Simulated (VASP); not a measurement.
# TiGe (Pmm2) in VASP: single point with PBE

Aim: the single point of TiGe with PBE.

Program: VASP 6.6.1. These are calculated values, not measurements. Logs are shortened: lines on timing, memory, paths and dates and some standing lists are left out, and cuts for length are marked.

### Step 1. The cell of the first run

It takes space group Pmm2 (No. 25, orthorhombic). The conventional cell has a = 3.714 Å, b = 6.664 Å, c = 5.105 Å, α = 90.00°, β = 90.00°, γ = 90.00°. Around Ti (site symmetry mm2) lie 6 Ge at 2.37 to 2.61 Å. Around Ti (site symmetry mm2) lie 6 Ge at 2.58 to 2.65 Å. Ti (site symmetry mm2) has 4 Ge at 2.51 Å as nearest neighbours. Ti (site symmetry mm2) has 6 Ge at 2.47 to 2.70 Å as nearest neighbours. Around Ge (site symmetry m) lie 6 Ti at 2.47 to 2.65 Å. Ge (site symmetry m) has 5 Ti at 2.37 to 2.70 Å as nearest neighbours.

### Step 2. Single point, PBE (Si replaced by Ge, lengths x 1.020, strained and moved within the space group)

File INCAR:

```
SYSTEM = TiGe
ALGO     = Normal         ! electronic algorithm
EDIFF    = 1E-7           ! SCF threshold, eV
ENCUT    = 520            ! plane-wave cutoff, eV
GGA      = PE             ! functional
ISIF     = 2              ! what is computed and relaxed
ISMEAR   = 0              ! smearing method
LASPH    = .True.         ! aspherical terms in the spheres
LCHARG   = .False.        ! write CHGCAR
LREAL    = .False.        ! projectors in reciprocal space
LWAVE    = .False.        ! write WAVECAR
NBANDS   = 62             ! bands
NELM     = 100            ! most SCF steps
PREC     = Accurate       ! precision mode
SIGMA    = 0.1            ! smearing width, eV
```

File KPOINTS:

```
k-points
0
Gamma
  6 4 4
  0 0 0
```

File POSCAR:

```
TiGe
1.0
    3.7138571878      0.0000000000      0.0000000000
    0.0000000000      6.6640024497      0.0000000000
    0.0000000000      0.0000000000      5.1047572678
Ti Ge
4 4
Direct
    0.0000000000      0.5000000000      0.0000000000
    0.5000000000      0.5000000000      0.5000000000
    0.5000000000      0.0000000000      0.5000000000
    0.0000000000      0.0000000000      0.0000000000
    0.0000000000      0.7660000000      0.6250000000
    0.0000000000      0.2340000000      0.6250000000
    0.5000000000      0.2880000000      0.0780000000
    0.5000000000      0.7120000000      0.0780000000
```

Potentials or basis: VASP PAW PBE potentials, release 64 (Ti_sv, Ge_d).

Started as:

```
$ cat potpaw_PBE.64/Ti_sv/POTCAR potpaw_PBE.64/Ge_d/POTCAR > POTCAR
$ mpirun -np 1 vasp_std > vasp.out
```

OUTCAR:

```text
SYSTEM = TiGe
   EDIFF = 1E-7
   ENCUT = 520
   GGA = PE
   ISIF = 2
   ISMEAR = 0
   LASPH = .True.
   LREAL = .False.
   NELM = 100
   PREC = Accurate

 ion  position               nearest neighbor table
   1  0.000  0.500  0.000-   7 2.37   8 2.37   7 2.37   8 2.37   5 2.61   6 2.61
   2  0.500  0.500  0.500-   7 2.58   8 2.58   5 2.65   6 2.65   5 2.65   6 2.65
   3  0.500  0.000  0.500-   5 2.51   6 2.51   5 2.51   6 2.51   7 2.89   8 2.89
   4  0.000  0.000  0.000-   5 2.47   6 2.47   7 2.70   8 2.70   7 2.70   8 2.70
   5  0.000  0.766  0.625-   4 2.47   3 2.51   3 2.51   1 2.61   2 2.65   2 2.65
   6  0.000  0.234  0.625-   4 2.47   3 2.51   3 2.51   1 2.61   2 2.65   2 2.65
   7  0.500  0.288  0.078-   1 2.37   1 2.37   2 2.58   4 2.70   4 2.70   8 2.83   3 2.89
   8  0.500  0.712  0.078-   1 2.37   1 2.37   2 2.58   4 2.70   4 2.70   7 2.83   3 2.89

  LATTYP: Found a simple orthorhombic cell.
 ALAT       =     3.7138571878
 B/A-ratio  =     1.3745163073
 C/A-ratio  =     1.7943615257

  Lattice vectors:

 A1 = (  -3.7138571878,   0.0000000000,   0.0000000000)
 A2 = (   0.0000000000,   0.0000000000,   5.1047572678)
 A3 = (   0.0000000000,   6.6640024497,   0.0000000000)

Analysis of symmetry for initial positions (statically):
=====================================================================
 Subroutine PRICEL returns:
 Original cell was already a primitive cell.

 Routine SETGRP: Setting up the symmetry group for a
 simple orthorhombic supercell.

 Subroutine GETGRP returns: Found  4 space group operations
 (whereof  4 operations were pure point group operations)
 out of a pool of  8 trial point group operations.

The static configuration has the point symmetry C_2v.

Analysis of symmetry for dynamics (positions and initial velocities):
=====================================================================
 Subroutine PRICEL returns:
 Original cell was already a primitive cell.

 Routine SETGRP: Setting up the symmetry group for a
 simple orthorhombic supercell.

 Subroutine GETGRP returns: Found  4 space group operations
 (whereof  4 operations were pure point group operations)
 out of a pool of  8 trial point group operations.

The dynamic configuration has the point symmetry C_2v.

 Subroutine INISYM returns: Found  4 space group operations
 (whereof  4 operations are pure point group operations),
 and found     1 'primitive' translations

----------------------------------------------------------------------------------------

                                     Primitive cell

  volume of cell :     126.3384

  direct lattice vectors                    reciprocal lattice vectors
     3.713857188  0.000000000  0.000000000     0.269261835  0.000000000  0.000000000
     0.000000000  6.664002450  0.000000000     0.000000000  0.150059969  0.000000000
     0.000000000  0.000000000  5.104757268     0.000000000  0.000000000  0.195895700

  length of vectors
     3.713857188  6.664002450  5.104757268     0.269261835  0.150059969  0.195895700

  position of ions in fractional coordinates (direct lattice)
     0.000000000  0.500000000  0.000000000
     0.500000000  0.500000000  0.500000000
     0.500000000  0.000000000  0.500000000
     0.000000000  0.000000000  0.000000000
     0.000000000  0.766000000  0.625000000
     0.000000000  0.234000000  0.625000000
     0.500000000  0.288000000  0.078000000
     0.500000000  0.712000000  0.078000000

  ion indices of the primitive-cell ions
   primitive index   ion index
                 1           1
                 2           2
                 3           3
                 4           4
                 5           5
                 6           6
                 7           7
                 8           8

----------------------------------------------------------------------------------------

 KPOINTS: k-points

Automatic generation of k-mesh.
 Grid dimensions read from file:
 generate k-points for:    6    4    4

 Generating k-lattice:

  Cartesian coordinates                     Fractional coordinates (reciprocal lattice)
     0.044876972  0.000000000  0.000000000     0.166666667  0.000000000  0.000000000
     0.000000000  0.037514992  0.000000000     0.000000000  0.250000000  0.000000000
     0.000000000  0.000000000  0.048973925     0.000000000  0.000000000  0.250000000

  Length of vectors
     0.044876972  0.037514992  0.048973925

  Shift w.r.t. Gamma in fractional coordinates (k-lattice)
     0.000000000  0.000000000  0.000000000

 Subroutine IBZKPT returns following result:
 ===========================================

 Found     36 irreducible k-points:

 Following reciprocal coordinates:
            Coordinates               Weight
  0.000000  0.000000  0.000000      1.000000
  0.166667  0.000000  0.000000      2.000000
  0.333333  0.000000  0.000000      2.000000
  0.500000  0.000000  0.000000      1.000000
  0.000000  0.250000  0.000000      2.000000
  0.166667  0.250000  0.000000      4.000000
[... 16 lines left out ...]
  0.333333  0.500000  0.250000      4.000000
  0.500000  0.500000  0.250000      2.000000
 [... further k-points ...]
   k-points           NKPTS =     36   k-points in BZ     NKDIM =     36   number of bands    NBANDS=     62
   number of dos      NEDOS =    301   number of ions     NIONS =      8
   total plane-waves  NPLWV =  56000
   dimension x,y,z NGX =    28 NGY =   50 NGZ =   40
   dimension x,y,z NGXF=    56 NGYF=  100 NGZF=   80
   ions per type =               4   4
   NGX,Y,Z   is equivalent  to a cutoff of  12.53, 12.47, 13.03 a.u.
   NGXF,Y,Z  is equivalent  to a cutoff of  25.07, 24.95, 26.05 a.u.
 SYSTEM =  TiGe
   PREC   = accura    normal or accurate (medium, high low for compatibility)
   ISTART =      0    job   : 0-new  1-cont  2-samecut
   ICHARG =      2    charge: 1-file 2-atom 10-const
   ISPIN  =      1    spin polarized calculation?
   LNONCOLLINEAR =      F non collinear calculations
   LSORBIT =      F    spin-orbit coupling
   LASPH  =      T    aspherical Exc in radial PAW
   ENCUT  =  520.0 eV  38.22 Ry    6.18 a.u.   6.91 12.39  9.49*2*pi/ulx,y,z
   NELM   =    100;   NELMIN=  2; NELMDL= -5     # of ELM steps
   EDIFF  = 0.1E-06   stopping-criterion for ELM
   LREAL  =      F    real-space projection
   EDIFFG = 0.1E-05   stopping-criterion for IOM
   NSW    =      0    number of steps for IOM
   IBRION =     -1    ionic relax: 0-MD 1-quasi-New 2-CG
   NFREE  =      0    steps in history (QN), initial steepest desc. (CG)
   ISIF   =      2    stress and relaxation
   ISYM   =      2    0-nonsym 1-usesym 2-fastsym
   POTIM  = 0.5000    time-step for ionic-motion
   TEBEG  =    0.0;   TEEND  =   0.0 temperature during run
   PSTRESS=    0.0 pullay stress
   NELECT =     104.0000    total number of electrons
   NUPDOWN=      -1.0000    fix difference up-down
   EMIN   =  10.00;   EMAX   =-10.00  energy-range for DOS
   EFERMI =   0.00;   METHOD = LEGACY
   ISMEAR =     0;   SIGMA  =   0.10  broadening in eV -4-tet -1-fermi 0-gaus
   EFERMI_NEDOS =   21; number of points for ismear=-14 and -15
   IALGO  =     38    algorithm
   IMIX   =      4    mixing-type and parameters
     AMIX     =   0.40;   BMIX     =  1.00
     AMIX_MAG =   1.60;   BMIX_MAG =  1.00
  volume/ion in A,a.u.               =      15.79       106.57
  Fermi-wavevector in a.u.,A,eV,Ry     =   1.534290  2.899388 32.028739  2.354046
  Thomas-Fermi vector in A             =   2.641239
   LORBIT       =      0    0 simple, 1 ext, 2 COOP (PROOUT), +10 PAW based schemes
   GGA     = PE    functional components
   LHFCALC =     F    Hartree Fock is set to
   AEXX    =    0.0000 exact exchange contribution
   IVDW    =     0    specifies the selected vdW correction
   LEPSILON=     F    determine dielectric tensor
   LRPA    =     F    only Hartree local field effects (RPA)
 non-spin polarized calculation
 Gauss-broadening in eV      SIGMA  =   0.10
  energy-cutoff  :      520.00
  volume of cell :      126.34
 maximum number of plane-waves:      3438
 NGX is ok and might be reduce to    28
   NGX = 13   NGY = 25   NGZ = 19

 number of electron     103.9999980 magnetization

 Free energy of the ion-electron system (eV)
  ---------------------------------------------------
  ext. energy  EPLUGINS =         0.00000000
  ---------------------------------------------------
  free energy    TOTEN  =       -50.26338088 eV

  energy without entropy =      -50.23034120  energy(sigma->0) =      -50.24686104

 E-fermi :   8.7060     XC(G=0): -12.0038

 val. band max:        8.7015296418   @ k =   0.1667   0.0000   0.5000
 cond. band min:       8.7226743687   @ k =   0.5000   0.0000   0.2500
 fundamental gap:      0.0211447269
 Fermi energy:         8.7060291223

 k-point     1 :       0.0000    0.0000    0.0000
  band No.  band energies     occupation
      1     -48.0697      2.00000
      2     -47.9942      2.00000
      3     -47.9484      2.00000
      4     -47.6153      2.00000
      5     -24.4332      2.00000
      6     -24.4131      2.00000
[... 54 lines left out ...]
     61      11.3082      0.00000
     62      11.4777      0.00000

 k-point     2 :       0.1667    0.0000    0.0000
  band No.  band energies     occupation
      1     -48.0691      2.00000
      2     -47.9923      2.00000
      3     -47.9493      2.00000
      4     -47.6148      2.00000
      5     -24.4255      2.00000
      6     -24.3992      2.00000
[... 54 lines left out ...]
     61      11.4047      0.00000
     62      11.4085      0.00000

 k-point     3 :       0.3333    0.0000    0.0000
  band No.  band energies     occupation
      1     -48.0679      2.00000
      2     -47.9883      2.00000
      3     -47.9515      2.00000
      4     -47.6138      2.00000
      5     -24.4101      2.00000
      6     -24.3820      2.00000
[... 1354 lines left out ...]
     61      11.5700      0.00000
     62      11.6892      0.00000

 k-point    24 :       0.5000    0.5000    0.2500
  band No.  band energies     occupation
      1     -48.0671      2.00000
      2     -47.9860      2.00000
      3     -47.9529      2.00000
      4     -47.6134      2.00000
      5     -24.4193      2.00000
      6     -24.3971      2.00000
[... 54 lines left out ...]
     61      11.6025      0.00000
     62      11.6041      0.00000

 [... further k-points ...]
[... 5 lines left out ...]
  --------------------------------------------------------------------------------------
  -------------------------------------------------------------------------------------
  Total       11.7146978     19.4642502      5.3297682      0.0000000      0.0000000      0.0000000
  in kB      148.5614837    246.8384532     67.5901582      0.0000000      0.0000000      0.0000000
  external PRESSURE =     154.3300317 kB  Pullay stress =       0.0000000 kB

 VOLUME and BASIS-vectors are now :
 -----------------------------------------------------------------------------
  energy-cutoff  :      520.00
  volume of cell :      126.34
      direct lattice vectors                 reciprocal lattice vectors
     3.713857188  0.000000000  0.000000000     0.269261835  0.000000000  0.000000000
     0.000000000  6.664002450  0.000000000     0.000000000  0.150059969  0.000000000
     0.000000000  0.000000000  5.104757268     0.000000000  0.000000000  0.195895700

 POSITION                                       TOTAL-FORCE (eV/Angst)
 -----------------------------------------------------------------------------------
      0.00000      3.33200      0.00000        -0.000000      0.000000     -0.408759
      1.85693      3.33200      2.55238        -0.000000      0.000000      1.758791
      1.85693      0.00000      2.55238        -0.000000      0.000000     -0.535752
      0.00000      0.00000      0.00000        -0.000000      0.000000      2.278432
      0.00000      5.10463      3.19047        -0.000000     -1.449427     -1.533991
      0.00000      1.55938      3.19047        -0.000000      1.449427     -1.533991
      1.85693      1.91923      0.39817         0.000000     -3.581768     -0.012364
      1.85693      4.74477      0.39817         0.000000      3.581768     -0.012364
 -----------------------------------------------------------------------------------
    total drift:                                0.000000      0.000000     -0.000233

  FREE ENERGIE OF THE ION-ELECTRON SYSTEM (eV)
  ---------------------------------------------------
  free  energy   TOTEN  =       -50.2633808822 eV

  energy  without entropy=      -50.2303412023  energy(sigma->0) =      -50.24686104
```

It took 6.7 min on 1 thread of Intel Xeon Platinum 8259CL at 2.50GHz (Skylake/Cascade Lake), shared host; peak memory 0.35 GiB.

Results:

* Free energy: -50.2634 eV
* Pressure: 15.4 GPa
* Largest force: 3.582 eV/Å
* Band gap on the k mesh: none (metal or under the smearing width)

Forces on the atoms (eV/Å):
```
Ti   0.000  0.000 -0.409
Ti   0.000  0.000  1.759
Ti   0.000  0.000 -0.536
Ti   0.000  0.000  2.278
Ge   0.000 -1.449 -1.534
Ge   0.000  1.449 -1.534
Ge   0.000 -3.582 -0.012
Ge   0.000  3.582 -0.012
```

Caveat: so large a pressure means that the cell lies far from this level's equilibrium, or that cutoff or potentials fall short; forces of over 1 eV/Å show positions far from the minimum, so gaps and moduli don't describe the material at rest.
